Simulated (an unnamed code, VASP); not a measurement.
# BP: VASP beside the unnamed code

Aim: how closely do two programs agree when they are given the same cell, functional and k mesh? The cell is taken from a series of runs on this material, whose earlier steps may have relaxed, scaled, displaced or heated it; both programs get it as it stands.

Main program and level: unnamed code; plane waves, with VASP 6.6.1 beside it; LDA.

### 1. Starting point

Symmetry: P6_3mc, No. 186, hexagonal system. Conventional cell: a = 3.156 Å, b = 3.156 Å, c = 5.237 Å, α = 90.00°, β = 90.00°, γ = 120.00°. B has 4 P at 1.94 to 1.96 Å nearest. Nearest to P lie 4 B at 1.94 to 1.96 Å. Farther neighbours are not listed.

### 2. The unnamed code: zone-centre phonons, LDA

Unnamed-code runs on norm-conserving files, of PseudoDojo where its log says so.

Second derivatives magnify differences that forces hide, and they need a tight electronic threshold.

Contents of input.yaml:

```yaml
crystal:
  lattice:
    - [3.1562309026, 0.0, 0.0]
    - [-1.5781154513, 2.7333761419, 0.0]
    - [0.0, 0.0, 5.2369963756]
  atoms:
    - { symbol: B, position: [0.6666666667, 0.3333333333, 0.5004487512] }
    - { symbol: B, position: [0.3333333333, 0.6666666667, 0.0004487512] }
    - { symbol: P, position: [0.6666666667, 0.3333333333, 0.8745512488] }
    - { symbol: P, position: [0.3333333333, 0.6666666667, 0.3745512488] }
kpoints:
  mp_grid: { grid: [9, 9, 4] }
hamiltonian:
  xc: lda
  pseudopotentials: { kind: nc }
scf:
  occupations: { method: fixed }
output:
  eigenvalues: true
phonons:
  method: dfpt
  dielectric: true
  rigid_motions: translations
  raman: true
```

Started as:

```console
dft run input.yaml --threads 8 --pin off --max-ram 14336MiB --backend cpu --events-out ev --progress --plain --runs-dir out
```

The log of the run:

```text
Engine: dft, x86_64-unknown-linux-gnu
Pseudopotentials: kind: nc
Pseudopotential: B, nc, valence charge 3, recommended cutoff 1034.032677 eV (normal), B.nc.paw (PseudoDojo's, or run here from an input of PseudoDojo's: the run reads no file of this project's for it)
Pseudopotential: P, nc, valence charge 5, recommended cutoff 653.07327 eV (normal), P.nc.paw (PseudoDojo's, or run here from an input of PseudoDojo's: the run reads no file of this project's for it)
Functional definition: SPW92
  exchange = slater_x
  correlation = pw_c
Crystal: 4 atoms, lattice volume = 45.180 Å³
Basis set: ecut = 1034.032677 eV, 3381 PW (Γ), exchange–correlation on 72×72×120 points (8 copies of the dense FFT grid, shifted against one another)
Bands: 12, of which v1, the nominal top of the filled ones, is band 8 counted from 1 (7 counted from 0)
Symmetry: 12 space group operations
k-points: 95 of 324 (irreducible under 2 space group operations, time reversal used)
Non-local potential: B, projectors of the file, l = 0: 2, l = 1: 2
Non-local potential: P, projectors of the file, l = 0: 2, l = 1: 2, l = 2: 2
Initial density: superposition of atomic densities (chi_scale 0.1, normalization cell, long waves kept (reshape's long-wave potential 0.00 eV rms))
Initial wavefunctions: pseudopotential atomic-orbital guess
Functional: x = slater, c = lda
SCF iter   1: F=—  HF=-543.030411 eV  |F-HF|=—  |Δ(HF+E_count)|=         —  Δρ=1.00e-1  dr2=5.10e0  ethr=3.10e-3  ⟨swp⟩=5.1  Hψ=6898  notcnv=0  defer=175
preconditioner: auto → none  [insulator: Δε(μ)=2.044 eV  Ē_g=11.116 eV  n_scr=2 (ndim 8)  ℏωp=22.1 eV  f_vac=0.000  ε∞_Penn≈5.0]
SCF iter   2: F=—  HF=-541.350827 eV  |F-HF|=—  |Δ(HF+E_count)|=    1.68e0  Δρ=3.06e-2  dr2=3.16e-1  ethr=3.10e-3  ⟨swp⟩=3.2  Hψ=3351  notcnv=0  defer=106
SCF iter   3: F=—  HF=-541.259939 eV  |F-HF|=—  |Δ(HF+E_count)|=   9.09e-2  Δρ=1.20e-2  dr2=3.91e-2  ethr=1.98e-3  ⟨swp⟩=3.0  Hψ=2092  notcnv=0  defer=188
SCF iter   4: F=—  HF=-541.249916 eV  |F-HF|=—  |Δ(HF+E_count)|=   1.00e-2  Δρ=1.50e-3  dr2=4.54e-4  ethr=2.44e-4  ⟨swp⟩=3.0  Hψ=2084  notcnv=0  defer=188
SCF iter   5: F=—  HF=-541.249855 eV  |F-HF|=—  |Δ(HF+E_count)|=   6.11e-5  Δρ=9.21e-5  dr2=2.10e-6  ethr=2.84e-6  ⟨swp⟩=1.7  Hψ=1333  notcnv=0  defer=188
SCF iter   6: F=—  HF=-541.249846 eV  |F-HF|=—  |Δ(HF+E_count)|=   9.03e-6  Δρ=1.30e-5  dr2=5.28e-8  ethr=1.31e-8  ⟨swp⟩=2.3  Hψ=1860  notcnv=0  defer=178
SCF iter   7: F=—  HF=-541.249846 eV  |F-HF|=—  |Δ(HF+E_count)|=   1.48e-8  Δρ=1.23e-6  dr2=7.65e-10  ethr=3.30e-10  ⟨swp⟩=2.4  Hψ=1864  notcnv=0  defer=178
SCF iter   8: F=-541.249846 eV  HF=-541.249846 eV  |F-HF|=5.10e-11  |Δ(HF+E_count)|=  2.47e-10  Δρ=3.63e-7  dr2=8.21e-11  ethr=1.00e-12  ⟨swp⟩=11.5  Hψ=9482  notcnv=0
SCF 1 converged in 8 iterations: F = -541.249846 eV  dr2 = 8.21e-11
NSCF: frozen V_eff on 4 k-points
DFPT response loops at Γ: preconditioner auto → Resta (q_TF=auto, 2.295 Å⁻¹)  ε∞=8.7 (no band partly filled); β = 1.00, the filter's whole step (`scf.mixing.beta` (0.50) is not read by the response loops at its default; to damp them type it under 1.00, their step now; it binds the ground state too); Broyden in place of MSR1
── the response to a field inside a basis, on 12×12×6 k-points: an SCF that follows is theirs, and a resumed run solves both again ──
Bands: 9, of which v1, the nominal top of the filled ones, is band 8 counted from 1 (7 counted from 0)
k-points: 126
Initial density: handed on by an earlier stage of this run
Initial wavefunctions: pseudopotential atomic-orbital guess (no wavefunctions were taken with the density)
Eigensolver: Dense (126 Hₖ)
SCF iter   1: F=—  HF=-541.247058 eV  |F-HF|=—  |Δ(HF+E_count)|=         —  Δρ=9.52e-5  dr2=1.27e-6  ethr=1.00e-1
preconditioner: auto → none  [insulator: Δε(μ)=0.992 eV  Ē_g=9.300 eV  n_scr=2 (ndim 8)  ℏωp=22.1 eV  f_vac=0.000  ε∞_Penn≈6.6]
SCF iter   2: F=—  HF=-541.247058 eV  |F-HF|=—  |Δ(HF+E_count)|=   1.54e-7  Δρ=4.61e-5  dr2=2.82e-7  ethr=7.94e-9
SCF iter   3: F=—  HF=-541.247058 eV  |F-HF|=—  |Δ(HF+E_count)|=   6.87e-8  Δρ=1.72e-6  dr2=6.87e-10  ethr=1.76e-9
SCF iter   4: F=-541.247058 eV  HF=-541.247058 eV  |F-HF|=2.48e-11  |Δ(HF+E_count)|=  3.87e-12  Δρ=5.01e-7  dr2=6.47e-11  ethr=4.29e-12
SCF 1 converged in 4 iterations: F = -541.247058 eV  dr2 = 6.47e-11
DFPT response loops at Γ: preconditioner auto → Resta (q_TF=auto, 2.295 Å⁻¹)  ε∞=7.8 (no band partly filled); β = 1.00, the filter's whole step (`scf.mixing.beta` (0.50) is not read by the response loops at its default; to damp them type it under 1.00, their step now; it binds the ground state too); Broyden in place of MSR1
DFPT response loops at Γ: mixed as the last ones told, above
WARN: field response: ε∞ stands inside a basis, on 12×12×6 points; the force constants stand on the 9×9×4 k-mesh, whose period is 9.41 times the interband length at k = (0.0000, 0.0000, 0.0000), direct gap 2.743 eV, under 14: take them and everything formed from them as unconverged, and compare with a denser kpoints.mp_grid
SCF converged after 8 iterations
Free energy (F): -541.249846 eV
Harris-Foulkes:  -541.249846 eV  (|F-HF|=5.10e-11)
Internal energy: -541.249846 eV  (E = F + TS)
E sigma→0 (E₀):  -541.249846 eV
Fermi energy:    9.800427 eV
--- Per-component energies (eV) ---
  E_band       = 46.236283
  E_kinetic    = 257.511776
  E_local      = -132.543197  (includes V_loc(G=0)·N_el)
  E_nonlocal   = 58.439205
  E_hartree    = 34.035135
  E_xc         = -181.960167
  E_vxc        = -205.241682  (∫ρ·V_xc dr)
  E_ewald      = -576.732598
  E_smearing   = -0.000000  (= −TS)
  E_closure    = 0.000000  (closes the sum)
  Σ components = -541.249846   (vs F -541.249846, Δ=0.00e0)
--- Band table (eV; the first three rows and the last of 95) ---
  k-point 0: bands = [... 4 lower, 7.6365, 9.3394, 9.8004, 9.8004, 12.5439, 12.5439, 13.0166, 13.1689]
  k-point 1: bands = [... 4 lower, 7.8593, 7.8593, 9.3175, 9.3175, 13.0032, 13.0032, 13.2970, 13.5969]
  k-point 2: bands = [... 4 lower, 8.4827, 8.4827, 8.4827, 8.4827, 13.5899, 13.5899, 13.9670, 13.9670]
  k-point 94: bands = [... 4 lower, 4.6315, 4.6315, 6.3214, 6.3214, 13.2807, 13.2807, 15.3151, 15.3151]
--- Phonons (Γ-DFPT): 4 representative perturbations + reference, on 95 of 324 k-points (Σ response iterations 12) ---
  k mesh reduced under 2 symmetry operations, with k and −k counted as one. Each operation leaves every solved perturbation unchanged. A smaller set is not considered because the run solves the response to a homogeneous field
  ASR residual: 1.506e-4 → 0.000e0 eV/Å²; symmetrization residual: 1.681e-6 eV/Å²
  ASR residual per site (eV/Å²): 1.51e-4 1.51e-4 1.04e-4 1.04e-4
  Γ frequencies (cm⁻¹): 0.00 0.00 0.00 213.87 213.87 519.69 775.37 780.26 780.26 807.71 818.05 818.05
  ε∞ (high-frequency dielectric tensor):
        8.933077    -0.000000     0.000000
       -0.000000     8.933077    -0.000000
        0.000000     0.000000     9.550529
  ε⁰ (static dielectric tensor: ions relaxed, cell fixed):
        9.112702    -0.000000     0.000000
       -0.000000     9.112702     0.000000
        0.000000     0.000000     9.737028
  ε⁰ − ε∞ (ionic part):
        0.179626    -0.000000    -0.000000
       -0.000000     0.179626     0.000000
       -0.000000     0.000000     0.186499
  softest optical mode at Γ: 213.87 cm⁻¹; the repairs (sum rule, projections) moved no ω² at Γ by more than (2.07 cm⁻¹)²
  Born effective charges Z* (e; rows j = field, columns β = displacement):
    site 0:
        -0.66500    0.00000   -0.00000
         0.00000   -0.66500    0.00000
        -0.00000    0.00000   -0.66904
    site 1:
        -0.66500    0.00000    0.00000
         0.00000   -0.66500   -0.00000
         0.00000   -0.00000   -0.66904
    site 2:
         0.66500   -0.00000    0.00000
        -0.00000    0.66500   -0.00000
         0.00000   -0.00000    0.66904
    site 3:
         0.66500   -0.00000   -0.00000
        -0.00000    0.66500   -0.00000
        -0.00000   -0.00000    0.66904
  Z* charge neutrality: 6.888e-2 e pre-enforcement
  solved inside a basis spanned on kpoints, on 12×12×6 k-points transformed towards the longest dipole: ε∞ is read to err by 1.3e-1, Z* by 3.1e-2 e (field_mesh: kpoints solves on kpoints); Z* is corrected for what the basis lacks
  Raman tensors (in the event stream and the table raman_tensors.tsv): an entry may err by 1.4e0 Å², one of the second-order susceptibility by 1.7e0 pm/V (basis, points and sum rule); their sum over the sites missed zero by 7.230e-5 Å² ahead of its enforcement
  optical modes at Γ without the LO–TO term, one row a degenerate level:
      ω (cm⁻¹)  modes    IR ((D/Å)²/amu)  static Raman (Å⁴/amu)  depolarisation
        213.87      2             0.0000                 3.4356           0.750
        519.69      1             0.0000                 0.0000               —
        775.37      1             0.0000                 0.0000               —
        780.26      2             0.0000               211.5574           0.750
        807.71      1             2.5774               576.0663           0.571
        818.05      2             5.0927               144.7714           0.750
  optical modes at Γ + LO–TO along q̂ = [1.0000, 0.0000, 0.0000]:
      ω (cm⁻¹)  modes    IR ((D/Å)²/amu)  static Raman (Å⁴/amu)  depolarisation
        213.87      2             0.0000                 3.4356           0.750
        519.69      1             0.0000                 0.0000               —
        775.37      1             0.0000                 0.0000               —
        780.26      2             0.0000               211.5574           0.750
        807.71      1             2.5774               576.0663           0.571
        818.05      1             2.5464                72.3857           0.750
        826.24      1             2.5464                81.7259           0.750
  optical modes at Γ + LO–TO along q̂ = [0.0000, 1.0000, 0.0000]:
      ω (cm⁻¹)  modes    IR ((D/Å)²/amu)  static Raman (Å⁴/amu)  depolarisation
        213.87      2             0.0000                 3.4356           0.750
        519.69      1             0.0000                 0.0000               —
        775.37      1             0.0000                 0.0000               —
        780.26      2             0.0000               211.5574           0.750
        807.71      1             2.5774               576.0663           0.571
        818.05      1             2.5464                72.3857           0.750
        826.24      1             2.5464                81.7259           0.750
  optical modes at Γ + LO–TO along q̂ = [0.0000, 0.0000, 1.0000]:
      ω (cm⁻¹)  modes    IR ((D/Å)²/amu)  static Raman (Å⁴/amu)  depolarisation
        213.87      2             0.0000                 3.4356           0.750
        519.69      1             0.0000                 0.0000               —
        775.37      1             0.0000                 0.0000               —
        780.26      2             0.0000               211.5574           0.750
        815.56      1             2.5774               607.3724           0.583
        818.05      2             5.0927               144.7714           0.750
```

Run time: 65 s. Hardware: 8 threads of Intel Xeon 6975P-C (Granite Rapids), shared host.

Reading the cycles: dr2 is the Hartree energy of the density residual (eV), the measure of convergence; HF is the Harris–Foulkes estimate of the energy, which meets the free energy F at convergence.

[end of part 1 of 3]

[Lines on the potential files, build, host, timing and source positions are cut from VASP's logs without a mark.]

[Logs are printed without paths, hosts, clocks, repeated set-up lines and the standing remarks that a program may print on its own settings, such as how far it seeks lower states.]

[Hosts, paths, dates, database ids (printed as entryN), source tags and the programs' standing remarks are cut or masked in the printed files.]

[VASP runs that did not converge can be left out without a line of their own.]
